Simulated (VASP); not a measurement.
# MnSe (F-43m) in VASP: a series of runs

The runs below take MnSe through single point, with r2SCAN+U.

All numbers are computed with VASP 6.6.1; they aren't measurements. Logs are shortened: lines on timing, memory, paths and dates and some standing lists are left out, and cuts for length are marked.

**1. The cell of the first run**

Symmetry: F-43m, No. 216, cubic system. Conventional cell: a = 5.820 Å, b = 5.820 Å, c = 5.820 Å, α = 90.00°, β = 90.00°, γ = 90.00°. Within 3.3 Å of Mn (site symmetry -43m) lie 4 Se at 2.52 Å. Se (site symmetry -43m) has 4 Mn at 2.52 Å within 3.3 Å.

**2. Single point, r2SCAN+U, collinear spin, zero start**

POSCAR reads:

```
MnSe
1.0
    0.0000000000      2.9099991700      2.9099991700
    2.9099991700      0.0000000000      2.9099991700
    2.9099991700      2.9099991700      0.0000000000
Mn Se
1 1
Direct
    0.0000000000      0.0000000000      0.0000000000
    0.7500000000      0.7500000000      0.7500000000
```

INCAR.step1 reads:

```
PREC     = Accurate       # precision mode
ENCUT    = 520            # plane-wave cutoff, eV
ISMEAR   = 0              # smearing method
SIGMA    = 0.05           # smearing width, eV
LREAL    = F              # projectors in reciprocal space
LASPH    = T              # aspherical terms in the spheres
NELM     = 150            # most SCF steps
ISPIN    = 2              # spin polarisation
MAGMOM   = 0 0            # initial moments
NUPDOWN  = 0.0            # fixed moment
LMAXMIX  = 4              # l up to which the mixer works
LDAU     = T              # DFT+U
LDAUTYPE = 2            
LDAUL    = 2 -1           # shell
LDAUU    = 4 0            # U, eV
LDAUJ    = 0 0          
NBANDS   = 20             # bands
GGA      = PE             # functional
ALGO     = Normal         # electronic algorithm
EDIFF    = 1E-4           # SCF threshold, eV
LWAVE    = T              # write WAVECAR
LCHARG   = F              # write CHGCAR
```

INCAR.step2 reads:

```
PREC     = Accurate       # precision mode
ENCUT    = 520            # plane-wave cutoff, eV
EDIFF    = 1E-7           # SCF threshold, eV
ISMEAR   = 0              # smearing method
SIGMA    = 0.05           # smearing width, eV
LREAL    = F              # projectors in reciprocal space
LASPH    = T              # aspherical terms in the spheres
NELM     = 150            # most SCF steps
ALGO     = Normal         # electronic algorithm
ISIF     = 2              # what is computed and relaxed
LWAVE    = F              # write WAVECAR
LCHARG   = F              # write CHGCAR
ISPIN    = 2              # spin polarisation
MAGMOM   = 0 0            # initial moments
LORBIT   = 11             # projections on sites
NUPDOWN  = 0.0            # fixed moment
LMAXMIX  = 4              # l up to which the mixer works
LDAU     = T              # DFT+U
LDAUTYPE = 2            
LDAUL    = 2 -1           # shell
LDAUU    = 4 0            # U, eV
LDAUJ    = 0 0          
LDAUPRINT= 1            
METAGGA  = R2SCAN         # meta-GGA
LMIXTAU  = T            
NBANDS   = 20             # bands
ISTART   = 1
```

KPOINTS reads:

```
regular mesh
0
Gamma
  6 6 6
```

Potentials or basis: VASP PAW PBE potentials, release 64 (Mn_pv, Se).

Command:

```sh
$ cat potpaw_PBE.64/Mn_pv/POTCAR potpaw_PBE.64/Se/POTCAR > POTCAR
$ cp INCAR.step1 INCAR
$ mpirun -np 1 vasp_std > vasp.out
$ cp INCAR.step2 INCAR
$ mpirun -np 1 vasp_std > vasp.out
```

OUTCAR:

```text
PREC = Accurate
   ENCUT = 520
   EDIFF = 1E-7
   ISMEAR = 0
   LREAL = F
   LASPH = T
   NELM = 150
   ISIF = 2
   ISPIN = 2
   LORBIT = 11
   NUPDOWN = 0.0
   METAGGA = R2SCAN
   ISTART = 1

 ion  position               nearest neighbor table
   1  0.000  0.000  0.000-   2 2.52   2 2.52   2 2.52   2 2.52
   2  0.750  0.750  0.750-   1 2.52   1 2.52   1 2.52   1 2.52

  LATTYP: Found a face centered cubic cell.
 ALAT       =     5.8199983400

  Lattice vectors:

 A1 = (   0.0000000000,   2.9099991700,   2.9099991700)
 A2 = (   2.9099991700,   0.0000000000,   2.9099991700)
 A3 = (   2.9099991700,   2.9099991700,   0.0000000000)

Analysis of symmetry for initial positions (statically):
=====================================================================
 Subroutine PRICEL returns:
 Original cell was already a primitive cell.

 Routine SETGRP: Setting up the symmetry group for a
 face centered cubic supercell.

 Subroutine GETGRP returns: Found 24 space group operations
 (whereof 24 operations were pure point group operations)
 out of a pool of 48 trial point group operations.

The static configuration has the point symmetry T_d .

Analysis of symmetry for dynamics (positions and initial velocities):
=====================================================================
 Subroutine PRICEL returns:
 Original cell was already a primitive cell.

 Routine SETGRP: Setting up the symmetry group for a
 face centered cubic supercell.

 Subroutine GETGRP returns: Found 24 space group operations
 (whereof 24 operations were pure point group operations)
 out of a pool of 48 trial point group operations.

The dynamic configuration has the point symmetry T_d .

Analysis of structural, dynamic, and magnetic symmetry:
=====================================================================
 Subroutine PRICEL returns:
 Original cell was already a primitive cell.

 Routine SETGRP: Setting up the symmetry group for a
 face centered cubic supercell.

 Subroutine GETGRP returns: Found 24 space group operations
 (whereof 24 operations were pure point group operations)
 out of a pool of 48 trial point group operations.

The overall configuration has the point symmetry T_d .

 Subroutine INISYM returns: Found 24 space group operations
 (whereof 24 operations are pure point group operations),
 and found     1 'primitive' translations

----------------------------------------------------------------------------------------

                                     Primitive cell

  volume of cell :      49.2843

  direct lattice vectors                    reciprocal lattice vectors
     0.000000000  2.909999170  2.909999170    -0.171821355  0.171821355  0.171821355
     2.909999170  0.000000000  2.909999170     0.171821355 -0.171821355  0.171821355
     2.909999170  2.909999170  0.000000000     0.171821355  0.171821355 -0.171821355

  length of vectors
     4.115360293  4.115360293  4.115360293     0.297603316  0.297603316  0.297603316

  position of ions in fractional coordinates (direct lattice)
     0.000000000  0.000000000  0.000000000
     0.750000000  0.750000000  0.750000000

  ion indices of the primitive-cell ions
   primitive index   ion index
                 1           1
                 2           2

----------------------------------------------------------------------------------------

 KPOINTS: regular mesh

[... 64 lines left out ...]
   ISIF   =      2    stress and relaxation
   ISYM   =      2    0-nonsym 1-usesym 2-fastsym
   POTIM  = 0.5000    time-step for ionic-motion
   TEBEG  =    0.0;   TEEND  =   0.0 temperature during run
   PSTRESS=    0.0 pullay stress
   NELECT =      19.0000    total number of electrons
   NUPDOWN=       0.0000    fix difference up-down
   EMIN   =  10.00;   EMAX   =-10.00  energy-range for DOS
   EFERMI =   0.00;   METHOD = LEGACY
   ISMEAR =     0;   SIGMA  =   0.05  broadening in eV -4-tet -1-fermi 0-gaus
   EFERMI_NEDOS =   21; number of points for ismear=-14 and -15
   IALGO  =     38    algorithm
   IMIX   =      4    mixing-type and parameters
[... 28 lines left out ...]
  o =  0.9072  v =  0.0000  0.0000  0.0000  0.0000  0.0000  0.0000  0.0000 -0.9849  0.0000 -0.1732      0.0000  0.0000  0.0000  0.0000  0.0000  0.0000  0.0000  0.0000  0.0000  0.0000
  o =  0.9072  v =  0.0000  0.0000  0.0000  0.0000  0.0000  0.0000 -0.0000 -0.1732 -0.0000  0.9849      0.0000  0.0000  0.0000  0.0000  0.0000  0.0000  0.0000  0.0000  0.0000  0.0000
  o =  0.9072  v =  0.0000 -0.0000 -0.9850  0.0000 -0.1726  0.0000  0.0000  0.0000  0.0000  0.0000      0.0000  0.0000  0.0000  0.0000  0.0000  0.0000  0.0000  0.0000  0.0000  0.0000
  o =  0.9072  v =  0.0000 -0.0000 -0.1726  0.0000  0.9850  0.0000  0.0000  0.0000  0.0000  0.0000      0.0000  0.0000  0.0000  0.0000  0.0000  0.0000  0.0000  0.0000  0.0000  0.0000

 number of electron      19.0000007 magnetization      -0.0000000

 Free energy of the ion-electron system (eV)
  ---------------------------------------------------
  ext. energy  EPLUGINS =         0.00000000
  ---------------------------------------------------
  free energy    TOTEN  =       -24.51996366 eV

  energy without entropy =      -24.51474034  energy(sigma->0) =      -24.51735200

 E-fermi :   3.6527     XC(G=0):  -9.7140

 val. band max:        3.6491394451   @ k =   0.5000   0.3333   0.1667
 cond. band min:       3.7455669639   @ k =  -0.3333   0.1667   0.0000
 fundamental gap:      0.0964275188
 Fermi energy:         3.6527250409

 spin component 1

 k-point     1 :       0.0000    0.0000    0.0000
  band No.  band energies     occupation
      1     -46.6836      1.00000
      2     -46.6835      1.00000
      3     -46.6830      1.00000
      4     -10.9860      1.00000
      5       0.1560      1.00000
      6       0.1560      1.00000
[... 344 lines left out ...]
      6      -0.7671      1.00000
[... 12 lines left out ...]
     19      17.3618      0.00000
     20      17.6677      0.00000
 Fermi energy:         3.6527250528

 spin component 2

 k-point     1 :       0.0000    0.0000    0.0000
  band No.  band energies     occupation
      1     -46.6836      1.00000
      2     -46.6835      1.00000
      3     -46.6830      1.00000
      4     -10.9860      1.00000
      5       0.1560      1.00000
      6       0.1560      1.00000
[... 357 lines left out ...]
     19      17.3618      0.00000
     20      17.6677      0.00000

------------------------ aborting loop because EDIFF is reached ----------------------------------------

  FORCE on cell =-STRESS in cart. coord.  units (eV):
  Direction    XX          YY          ZZ          XY          YZ          ZX
  --------------------------------------------------------------------------------------
  -------------------------------------------------------------------------------------
  Total       -3.1423769     -3.1423769     -3.1423769      0.0000000      0.0000000     -0.0000000
  in kB     -102.1551511   -102.1551511   -102.1551511      0.0000000      0.0000000     -0.0000000
  external PRESSURE =    -102.1551511 kB  Pullay stress =       0.0000000 kB

 VOLUME and BASIS-vectors are now :
 -----------------------------------------------------------------------------
  energy-cutoff  :      520.00
  volume of cell :       49.28
      direct lattice vectors                 reciprocal lattice vectors
     0.000000000  2.909999170  2.909999170    -0.171821355  0.171821355  0.171821355
     2.909999170  0.000000000  2.909999170     0.171821355 -0.171821355  0.171821355
     2.909999170  2.909999170  0.000000000     0.171821355  0.171821355 -0.171821355

 POSITION                                       TOTAL-FORCE (eV/Angst)
 -----------------------------------------------------------------------------------
      0.00000      0.00000      0.00000        -0.000000     -0.000000     -0.000000
      4.36500      4.36500      4.36500         0.000000      0.000000      0.000000
 -----------------------------------------------------------------------------------
    total drift:                               -0.000017     -0.000017     -0.000017

  FREE ENERGIE OF THE ION-ELECTRON SYSTEM (eV)
  ---------------------------------------------------
  free  energy   TOTEN  =       -24.5199636584 eV

  energy  without entropy=      -24.5147403404  energy(sigma->0) =      -24.51735200

 total charge

# of ion       s       p       d       tot
------------------------------------------
    1        0.264   6.167   5.013  11.443
    2        1.424   2.442   0.043   3.909
--------------------------------------------------
tot          1.688   8.609   5.056  15.353

 magnetization (x)

# of ion       s       p       d       tot
------------------------------------------
    1        0.000   0.000  -0.000   0.000
    2        0.000   0.000   0.000   0.000
--------------------------------------------------
tot          0.000   0.000  -0.000   0.000
```

It took 87 s on 1 thread of Intel Xeon Platinum 8259CL at 2.50GHz (Skylake/Cascade Lake), shared host; peak memory 0.23 GiB.

What came out:

```
Free energy                                           : -24.5200 eV
Pressure                                              : -10.2 GPa
Net moment                                            : 0.00 μB per cell
Valence electrons inside the program's atomic spheres : Mn 11.44; Se 3.91
```

Eigenvalues of the final occupation matrices:
| site | spin | trace | eigenvalues |
| --- | --- | --- | --- |
| site 1 d | 1 | 2.52 | 0.23 0.23 0.23 0.91 0.91 |
| site 1 d | 2 | 2.52 | 0.23 0.23 0.23 0.91 0.91 |

Caveat: the cell stands under tension; the PAW data sets were made with another functional, which shifts forces and pressure a little; the total moment is fixed, so each spin has its own Fermi level.

**3. Single point, r2SCAN+U, collinear spin, ferromagnetic start**

POSCAR is that of step 2.

INCAR.step1 reads:

```
PREC = Accurate ; ENCUT = 520
ISMEAR = 0 ; SIGMA = 0.05
LREAL = False ; LASPH = True
NELM = 150 ; ISPIN = 2
MAGMOM = 5.01 0.2 ; NUPDOWN = 5.5
LMAXMIX = 4 ; LDAU = True
LDAUTYPE = 2 ; LDAUL = 2 -1
LDAUU = 4 0 ; LDAUJ = 0 0
NBANDS = 20 ; GGA = PE
ALGO = Normal ; EDIFF = 1E-4
LWAVE = True ; LCHARG = False
```

INCAR.step2 reads:

```
PREC = Accurate ; ENCUT = 520
EDIFF = 1E-6 ; ISMEAR = 0
SIGMA = 0.05 ; LREAL = False
LASPH = True ; NELM = 150
ALGO = Normal ; ISIF = 2
LWAVE = False ; LCHARG = False
ISPIN = 2 ; MAGMOM = 5.01 0.2
LORBIT = 11 ; NUPDOWN = 5.5
LMAXMIX = 4 ; LDAU = True
LDAUTYPE = 2 ; LDAUL = 2 -1
LDAUU = 4 0 ; LDAUJ = 0 0
LDAUPRINT = 1 ; METAGGA = R2SCAN
LMIXTAU = True ; NBANDS = 20
ISTART = 1
```

KPOINTS is that of step 2.

Potentials or basis: VASP PAW PBE potentials, release 64 (Mn_pv, Se).

Command:

```sh
$ cat potpaw_PBE.64/Mn_pv/POTCAR potpaw_PBE.64/Se/POTCAR > POTCAR
$ cp INCAR.step1 INCAR
$ mpirun -np 1 vasp_std > vasp.out
$ cp INCAR.step2 INCAR
$ mpirun -np 1 vasp_std > vasp.out
```

Run time: 74 s. Hardware: 1 thread of Intel Xeon Platinum 8259CL at 2.50GHz (Skylake/Cascade Lake), shared host; peak memory 0.23 GiB.

The run converged. Its results:

| Item | Value |
| --- | --- |
| Free energy | -28.5055 eV |
| Pressure | 9.5 GPa |
| Net moment | 5.50 μB per cell |
| Site moments | Mn +4.72; Se +0.19 μB |
| Valence electrons inside the program's atomic spheres | Mn 11.35; Se 3.99 |

Eigenvalues of the final occupation matrices:
```tsv
site	spin	trace	eigenvalues
site 1 d	1	4.72	0.94 0.94 0.95 0.95 0.95
site 1 d	2	0.14	0.01 0.01 0.04 0.04 0.04
```

Caveat: the cell stands under pressure; the PAW data sets were made with another functional, which shifts forces and pressure a little; the total moment is fixed, so each spin has its own Fermi level and the state may be an excited one; a cell with one magnetic atom can't hold antiferromagnetic order, which such compounds often take. The state reached can hang on the start; a lower one may exist.

**4. Single point, r2SCAN+U, collinear spin, ferromagnetic start**

POSCAR is that of step 3.

INCAR.step1 reads:

```
PREC = Accurate ; ENCUT = 520
ISMEAR = 0 ; SIGMA = 0.05
LREAL = False ; LASPH = True
NELM = 150 ; ISPIN = 2
MAGMOM = 4.49 0.01 ; LMAXMIX = 4
LDAU = True ; LDAUTYPE = 2
LDAUL = 2 -1 ; LDAUU = 4 0
LDAUJ = 0 0 ; NBANDS = 20
GGA = PE ; ALGO = Normal
EDIFF = 1E-4 ; LWAVE = True
LCHARG = False
```

INCAR.step2 reads:

```
PREC = Accurate ; ENCUT = 520
EDIFF = 1E-6 ; ISMEAR = 0
SIGMA = 0.05 ; LREAL = False
LASPH = True ; NELM = 150
ALGO = Normal ; ISIF = 2
LWAVE = False ; LCHARG = False
ISPIN = 2 ; MAGMOM = 4.49 0.01
LORBIT = 11 ; LMAXMIX = 4
LDAU = True ; LDAUTYPE = 2
LDAUL = 2 -1 ; LDAUU = 4 0
LDAUJ = 0 0 ; LDAUPRINT = 1
METAGGA = R2SCAN ; LMIXTAU = True
NBANDS = 20 ; ISTART = 1
```

KPOINTS reads:

```
Automatic mesh
0
Gamma
  6 6 6
```

Command:

```sh
$ cat potpaw_PBE.64/Mn_pv/POTCAR potpaw_PBE.64/Se/POTCAR > POTCAR
$ cp INCAR.step1 INCAR
$ mpirun -np 1 vasp_std > vasp.out
$ cp INCAR.step2 INCAR
$ mpirun -np 1 vasp_std > vasp.out
```

Wall time 73 s (1 thread of Intel Xeon Platinum 8259CL at 2.50GHz (Skylake/Cascade Lake), shared host); peak memory 0.23 GiB.

It converged, with:

| Quantity | Value |
| --- | --- |
| Free energy | -29.8307 eV |
| Pressure | 6.0 GPa |
| Band gap on the k mesh | 1.42 eV |
| Net moment | 5.00 μB per cell |
| Site moments | Mn +4.64; Se +0.01 μB |
| Valence electrons inside the program's atomic spheres | Mn 11.35; Se 4.02 |

Levels at points of the mesh, in eV from the valence-band top:
Spin up:
```tsv
k point	band 8	band 9	band 10	band 11	band 12	band 13	band 14	band 15	band 16	band 17
(0.00, 0.00, 0.00)	-5.18	-5.18	0.00	0.00	0.00	1.42	6.20	6.20	6.20	11.16
(0.50, 0.00, 0.00)	-5.13	-5.13	-4.88	-0.97	-0.97	3.18	6.50	6.50	7.62	11.06
(0.50, 0.50, 0.00)	-5.06	-5.00	-3.98	-2.46	-2.46	2.78	4.31	10.27	11.36	11.36
```
Spin down:
```csv
k point,band 3,band 4,band 5,band 6,band 7,band 8,band 9,band 10,band 11,band 12
"(0.00, 0.00, 0.00)",-46.61,-13.81,-2.23,-2.23,-2.23,2.59,3.65,3.65,5.66,5.66
"(0.50, 0.00, 0.00)",-46.61,-13.18,-4.77,-2.31,-2.31,3.23,3.73,3.73,4.46,4.46
"(0.50, 0.50, 0.00)",-46.61,-12.97,-4.57,-2.73,-2.73,1.64,3.01,4.05,4.05,4.25
```

Eigenvalues of the final occupation matrices:
| site | spin | trace | eigenvalues |
| --- | --- | --- | --- |
| site 1 d | 1 | 4.71 | 0.94 0.94 0.94 0.94 0.94 |
| site 1 d | 2 | 0.17 | 0.01 0.01 0.05 0.05 0.05 |

Caveat: the cell stands under pressure; the PAW data sets were made with another functional, which shifts forces and pressure a little; a cell with one magnetic atom can't hold antiferromagnetic order, which such compounds often take. The state reached can hang on the start; a lower one may exist.

**5. Single point, r2SCAN+U, collinear spin, ferromagnetic start**

POSCAR is that of step 4.

INCAR.step1 reads:

```
PREC = Accurate ; ENCUT = 520
ISMEAR = 0 ; SIGMA = 0.05
LREAL = F ; LASPH = T
NELM = 150 ; ISPIN = 2
MAGMOM = 2.5 0 ; NUPDOWN = 2.5
LMAXMIX = 4 ; LDAU = T
LDAUTYPE = 2 ; LDAUL = 2 -1
LDAUU = 4 0 ; LDAUJ = 0 0
NBANDS = 20 ; GGA = PE
ALGO = Normal ; EDIFF = 1E-4
LWAVE = T ; LCHARG = F
```

INCAR.step2 reads:

```
PREC = Accurate ; ENCUT = 520
EDIFF = 1E-6 ; ISMEAR = 0
SIGMA = 0.05 ; LREAL = F
LASPH = T ; NELM = 150
ALGO = Normal ; ISIF = 2
LWAVE = F ; LCHARG = T
ISPIN = 2 ; MAGMOM = 2.5 0
LORBIT = 11 ; NUPDOWN = 2.5
LMAXMIX = 4 ; LDAU = T
LDAUTYPE = 2 ; LDAUL = 2 -1
LDAUU = 4 0 ; LDAUJ = 0 0
LDAUPRINT = 1 ; METAGGA = R2SCAN
LMIXTAU = T ; LELF = T
LVHAR = T ; NBANDS = 20
ISTART = 1
```

KPOINTS is that of step 4.

Command:

```sh
$ cat potpaw_PBE.64/Mn_pv/POTCAR potpaw_PBE.64/Se/POTCAR > POTCAR
$ cp INCAR.step1 INCAR
$ mpirun -np 1 vasp_std > vasp.out
$ cp INCAR.step2 INCAR
$ mpirun -np 1 vasp_std > vasp.out
```

Wall time 83 s (1 thread of Intel Xeon Platinum 8259CL at 2.50GHz (Skylake/Cascade Lake), shared host); peak memory 0.23 GiB.

The run converged. Its results:

```
Free energy                                           : -25.6930 eV
Pressure                                              : -8.3 GPa
Net moment                                            : 2.50 μB per cell
Site moments                                          : Mn +3.07; Se -0.35 μB
Valence electrons inside the program's atomic spheres : Mn 11.49; Se 3.86
```

Eigenvalues of the final occupation matrices:
| site | spin | trace | eigenvalues |
| --- | --- | --- | --- |
| site 1 d | 1 | 4.08 | 0.75 0.75 0.75 0.91 0.91 |
| site 1 d | 2 | 1.02 | 0.03 0.03 0.32 0.32 0.32 |

Caveat: the cell stands under tension; the PAW data sets were made with another functional, which shifts forces and pressure a little; the total moment is fixed, so each spin has its own Fermi level and the state may be an excited one; a cell with one magnetic atom can't hold antiferromagnetic order, which such compounds often take. The state reached can hang on the start; a lower one may exist.

**6. Overview**

```tsv
spin	fixed moment (μB)	pressure (GPa)	moment (μB)
collinear, zero start	0.0	-10.2	0.00
collinear, ferromagnetic start	5.5	9.5	5.50
collinear, ferromagnetic start	-	6.0	5.00
collinear, ferromagnetic start	2.5	-8.3	2.50
```

Alike in all rows: task single point; level r2SCAN+U; potentials or basis VASP PAW PBE potentials, release 64 (Mn_pv, Se); Mn d U = 4.0 eV; cell as given; k mesh 6 × 6 × 6; cutoff (eV) 520; smearing gaussian 0.05 eV.

Caveats: the PAW data sets were made with another functional, which shifts forces and pressure a little; a cell with one magnetic atom can't hold antiferromagnetic order, which such compounds often take (at least some runs); the cell stands under tension (at least some runs); the cell stands under pressure (at least some runs); the total moment is fixed, so each spin has its own Fermi level and the state may be an excited one (at least some runs); the total moment is fixed, so each spin has its own Fermi level (at least some runs).

Total energies depend on the potentials used, so only differences within one code and one set of settings carry meaning.
